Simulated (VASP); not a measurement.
## A VASP study of LaCoPO (LDA + U): structure first, properties next

Aim: relax LaCoPO with LDA + U, compute its properties on that cell and hold them against experiment. The steps: relaxing cell and atoms (LDA + U), second relaxation, density, ELF and potential (LDA + U), band structure (LDA + U), total and projected DOS (LDA + U) and field gradients at the nuclei (LDA + U). The start is a computed cell from the Materials Project.

Calculated with VASP 6.6.1; LDA, DFT+U (Co d 5 eV), spin-polarised from a ferromagnetic start; plane waves and PAW (La, Co, P, O).

**What experiment says.**

For LaCoPO, 1111-type tetragonal (loose powder from solid-state reaction), “Common effect of chemical and external pressures on the magnetic properties of RECoPO (RE = La, Pr)” (2012, arxiv:1212.5087) gives, by X-ray powder diffraction, Rietveld: lattice constant c 8.365 Å at 300 K [room temperature; the bracketed digit seems to be a further digit (8.3650), not an …]; moment of Co (ordered moment per Co) 0.3 ± 0.02 μB at 5 K [estimated from powder magnetization curves in applied field; weakly itinerant …].

**1. Set-up**

Before any relaxation, the start is as follows. The structure is tetragonal, space group P4/nmm (No. 129). Conventional cell: a = 3.991 Å, b = 3.991 Å, c = 8.265 Å, α = 90.00°, β = 90.00°, γ = 90.00°. Nearest to La lie 4 O at 2.36 Å. Nearest to Co lie 4 P at 2.22 Å. P has 4 Co at 2.22 Å nearest. O has 4 La at 2.36 Å nearest. Farther neighbours and most contacts between anions are not listed.

Coordinates:

```xyz
8
Lattice="3.9913 0.0000 0.0000 0.0000 3.9913 0.0000 0.0000 0.0000 8.2649" Properties=species:S:1:pos:R:3 pbc="T T T"
La    0.0000    1.9956    6.9993
La    1.9956    0.0000    1.2656
Co    1.9956    1.9956    4.1325
Co    0.0000    0.0000    4.1325
P     1.9956    0.0000    5.1108
P     0.0000    1.9956    3.1542
O     0.0000    0.0000    0.0000
O     1.9956    1.9956    0.0000
```

**2. Relaxing cell and atoms (LDA + U)**

The start need not lie at this functional's minimum. ISIF = 3 frees volume, shape and positions, and EDIFFG sets the threshold on forces and stress at which the search stops. LDA, the lowest rung, knows the local density alone. A Hubbard U penalises fractional filling of the localised shell, which semilocal functionals favour.

INCAR reads:

```
SYSTEM = LaCoPO
PREC = Accurate
ENCUT = 520
EDIFF = 1E-06
NELM = 150
ISMEAR = 0
SIGMA = 0.05
LREAL = .FALSE.
ALGO = Normal
GGA = CA
NBANDS = 46
ISPIN = 2
MAGMOM = 0 0 2 2 0 0 0 0
LDAU = .TRUE.
LDAUTYPE = 2
LDAUL = -1 2 -1 -1
LDAUU = 0 5 0 0
LDAUJ = 0 0 0 0
LDAUPRINT = 1
LASPH = .TRUE.
LMAXMIX = 6
AMIX = 0.2
BMIX = 1E-04
AMIX_MAG = 0.8
BMIX_MAG = 1E-04
LORBIT = 11
LWAVE = .FALSE.
LCHARG = .FALSE.
KPAR = 4
IBRION = 2
NSW = 60
ISIF = 3
EDIFFG = -0.01
```

POSCAR reads:

```
LaCoPO
1.0
    3.9912560000      0.0000000000      0.0000000000
    0.0000000000      3.9912560000      0.0000000000
    0.0000000000      0.0000000000      8.2649260000
La Co P O
2 2 2 2
Direct
    0.0000000000      0.5000000000      0.8468680000
    0.5000000000      0.0000000000      0.1531320000
    0.5000000000      0.5000000000      0.5000000000
    0.0000000000      0.0000000000      0.5000000000
    0.5000000000      0.0000000000      0.6183690000
    0.0000000000      0.5000000000      0.3816310000
    0.0000000000      0.0000000000      0.0000000000
    0.5000000000      0.5000000000      0.0000000000
```

KPOINTS reads:

```
Automatic mesh
0
Gamma
6 6 3
0 0 0
```

The projector-augmented-wave data sets are La, Co, P and O (LDA family, release 64).

The run is started by

```console
mpirun -np 4 vasp_std
```

Log:

```text
[banner, memory and clock lines left out]
running    4 mpi-ranks, on    1 nodes
 distrk:  each k-point on    1 cores,    4 groups
 distr:  one band on    1 cores,    1 groups

 POSCAR found type information on POSCAR LaCoP O
 POSCAR found :  4 types and       8 ions
 LDA part: xc-table for (Slater(with rela. corr.)+CA(PZ))
 , standard interpolation
 POSCAR, INCAR and KPOINTS ok, starting setup
 FFT: planning ... GRIDC
 FFT: planning ... GRID_SOFT
 FFT: planning ... GRID
 WAVECAR not read
 entering main loop
       N       E                     dE             d eps       ncg     rms          rms(c)
DAV:   1     0.645549173907E+03    0.64555E+03   -0.23078E+04  3734   0.198E+03
DAV:   2     0.116343826120E+03   -0.52921E+03   -0.46973E+03  4014   0.362E+02
DAV:   3    -0.422924737703E+02   -0.15864E+03   -0.14686E+03  4872   0.194E+02
DAV:   4    -0.646692910612E+02   -0.22377E+02   -0.21346E+02  6396   0.794E+01
DAV:   5    -0.661941471681E+02   -0.15249E+01   -0.15090E+01  6476   0.217E+01    0.262E+01
DAV:   6    -0.627024297793E+02    0.34917E+01   -0.10236E+02  6568   0.724E+01    0.261E+01
DAV:   7    -0.585795956324E+02    0.41228E+01   -0.24742E+01  6154   0.533E+01    0.105E+01
DAV:   8    -0.589761740324E+02   -0.39658E+00   -0.88376E+00  6888   0.169E+01    0.756E+00
DAV:   9    -0.590117039912E+02   -0.35530E-01   -0.14439E+00  6536   0.953E+00    0.385E+00
DAV:  10    -0.590424337701E+02   -0.30730E-01   -0.31392E-01  6520   0.370E+00    0.207E+00
DAV:  11    -0.590537495925E+02   -0.11316E-01   -0.16797E-01  6136   0.334E+00    0.728E-01
DAV:  12    -0.590584037314E+02   -0.46541E-02   -0.22562E-02  6320   0.129E+00    0.505E-01
DAV:  13    -0.590622924899E+02   -0.38888E-02   -0.15303E-02  6736   0.844E-01    0.257E-01
DAV:  14    -0.590634636650E+02   -0.11712E-02   -0.47341E-03  6288   0.423E-01    0.171E-01
DAV:  15    -0.590640510126E+02   -0.58735E-03   -0.12283E-03  6720   0.246E-01    0.114E-01
DAV:  16    -0.590643414050E+02   -0.29039E-03   -0.55258E-04  6608   0.166E-01    0.597E-02
DAV:  17    -0.590644380849E+02   -0.96680E-04   -0.30736E-04  6720   0.114E-01    0.317E-02
DAV:  18    -0.590644573347E+02   -0.19250E-04   -0.83929E-05  6488   0.604E-02    0.180E-02
DAV:  19    -0.590644692034E+02   -0.11869E-04   -0.33914E-05  6400   0.470E-02    0.113E-02
DAV:  20    -0.590644720284E+02   -0.28250E-05   -0.84244E-06  5048   0.231E-02    0.592E-03
DAV:  21    -0.590644720715E+02   -0.43068E-07   -0.40294E-06  4696   0.148E-02
   1 F= -.59064472E+02 E0= -.59063786E+02  d E =-.590645E+02  mag=     1.4007
 curvature:   0.00 expect dE= 0.000E+00 dE for cont linesearch  0.000E+00
 trial: gam= 0.00000 g(F)=  0.816E-01 g(S)=  0.100E+01 ort = 0.000E+00 (trialstep = 0.100E+01)
 search vector abs. value=  0.108E+01
 bond charge predicted
       N       E                     dE             d eps       ncg     rms          rms(c)
DAV:   1    -0.681279890075E+02   -0.90635E+01   -0.20739E+02  4820   0.112E+02    0.295E+01
DAV:   2    -0.626617533489E+02    0.54662E+01   -0.49423E+01  5948   0.860E+01    0.132E+01
DAV:   3    -0.600157528654E+02    0.26460E+01   -0.11796E+01  5570   0.523E+01    0.885E+00
DAV:   4    -0.593193585797E+02    0.69639E+00   -0.81325E+00  6344   0.156E+01    0.490E+00
DAV:   5    -0.590105555941E+02    0.30880E+00   -0.11897E+00  6240   0.132E+01    0.206E+00
DAV:   6    -0.589771525801E+02    0.33403E-01   -0.15221E+00  6672   0.789E+00    0.184E+00
DAV:   7    -0.589380857618E+02    0.39067E-01   -0.23531E-01  6816   0.320E+00    0.137E+00
DAV:   8    -0.589330404253E+02    0.50453E-02   -0.57549E-02  6920   0.116E+00    0.108E+00
DAV:   9    -0.589256420780E+02    0.73983E-02   -0.27047E-02  6744   0.132E+00    0.632E-01
DAV:  10    -0.589241723454E+02    0.14697E-02   -0.11492E-02  6488   0.572E-01    0.207E-01
DAV:  11    -0.589243925004E+02   -0.22015E-03   -0.22911E-03  7056   0.251E-01    0.154E-01
DAV:  12    -0.589244638057E+02   -0.71305E-04   -0.73120E-04  6936   0.204E-01    0.111E-01
DAV:  13    -0.589243248471E+02    0.13896E-03   -0.45726E-04  6920   0.206E-01    0.584E-02
DAV:  14    -0.589243050305E+02    0.19817E-04   -0.38607E-04  6360   0.925E-02    0.120E-02
DAV:  15    -0.589243077362E+02   -0.27057E-05   -0.37024E-05  7032   0.459E-02    0.131E-02
DAV:  16    -0.589243067237E+02    0.10125E-05   -0.64771E-06  5504   0.169E-02    0.753E-03
DAV:  17    -0.589243059908E+02    0.73291E-06   -0.45989E-06  4632   0.158E-02
   2 F= -.58924306E+02 E0= -.58923554E+02  d E =0.140166E+00  mag=     1.3765
[... from here on, the cycles between the ionic steps are left out ...]
   3 F= -.59326584E+02 E0= -.59326001E+02  d E =-.262112E+00  mag=     1.3923
   4 F= -.59326666E+02 E0= -.59326084E+02  d E =-.262194E+00  mag=     1.3922
   5 F= -.59349502E+02 E0= -.59348945E+02  d E =-.228362E-01  mag=     1.3917
   6 F= -.59350163E+02 E0= -.59349609E+02  d E =-.234970E-01  mag=     1.3916
   7 F= -.59350158E+02 E0= -.59349604E+02  d E =-.234925E-01  mag=     1.3916
   8 F= -.59351032E+02 E0= -.59350478E+02  d E =-.873649E-03  mag=     1.3915
   9 F= -.59351182E+02 E0= -.59350627E+02  d E =-.102368E-02  mag=     1.3915
  10 F= -.59351239E+02 E0= -.59350684E+02  d E =-.108103E-02  mag=     1.3915
  11 F= -.59351525E+02 E0= -.59350973E+02  d E =-.285599E-03  mag=     1.3914
  12 F= -.59351554E+02 E0= -.59351001E+02  d E =-.314347E-03  mag=     1.3914
  13 F= -.59351553E+02 E0= -.59351000E+02  d E =-.313832E-03  mag=     1.3914
 curvature:  -0.49 expect dE=-0.817E-05 dE for cont linesearch -0.386E-10
 trial: gam= 0.01706 g(F)=  0.159E-04 g(S)=  0.832E-06 ort =-0.390E-06 (trialstep = 0.723E+00)
 search vector abs. value=  0.173E-04
 bond charge predicted
       N       E                     dE             d eps       ncg     rms          rms(c)
DAV:   1    -0.593515661537E+02   -0.12598E-04   -0.98479E-04  5664   0.183E-01    0.239E-02
DAV:   2    -0.593515676149E+02   -0.14612E-05   -0.12493E-04  6392   0.116E-01    0.132E-02
DAV:   3    -0.593515654692E+02    0.21456E-05   -0.13887E-05  6258   0.495E-02    0.905E-03
DAV:   4    -0.593515646612E+02    0.80802E-06   -0.15944E-05  6520   0.230E-02    0.484E-03
DAV:   5    -0.593515641722E+02    0.48905E-06   -0.14457E-06  3450   0.143E-02
  14 F= -.59351564E+02 E0= -.59351011E+02  d E =-.110008E-04  mag=     1.3914
 trial-energy change:   -0.000011  1 .order   -0.000009   -0.000012   -0.000005
 step:   1.2503(harm=  1.2503)  dis= 0.00072  next Energy=   -59.351564 (dE=-0.105E-04)
 reached required accuracy - stopping structural energy minimisation
```

Wall time 9.2 min (4 MPI ranks of AMD EPYC 7R43, shared host); peak memory 1.4 GiB; 37 min of CPU time.

The logs omit lines about the potential files and the build; timing stands in the text.

(Continued in part 2 of 7.)

[Lines on the potential files, build, host, timing and source positions are cut from VASP's logs without a mark.]

[Logs are printed without paths, hosts, clocks, repeated set-up lines and the standing remarks that a program may print on its own settings, such as how far it seeks lower states.]

[Hosts, paths, dates, database ids (printed as entryN), source tags and the programs' standing remarks are cut or masked in the printed files.]

[A measured line is paired with the nearest computed mode of its activity, which favours agreement.]

[In band tables of VASP the shares of atoms and orbitals are scaled to a sum of 1 inside the atoms' spheres.]
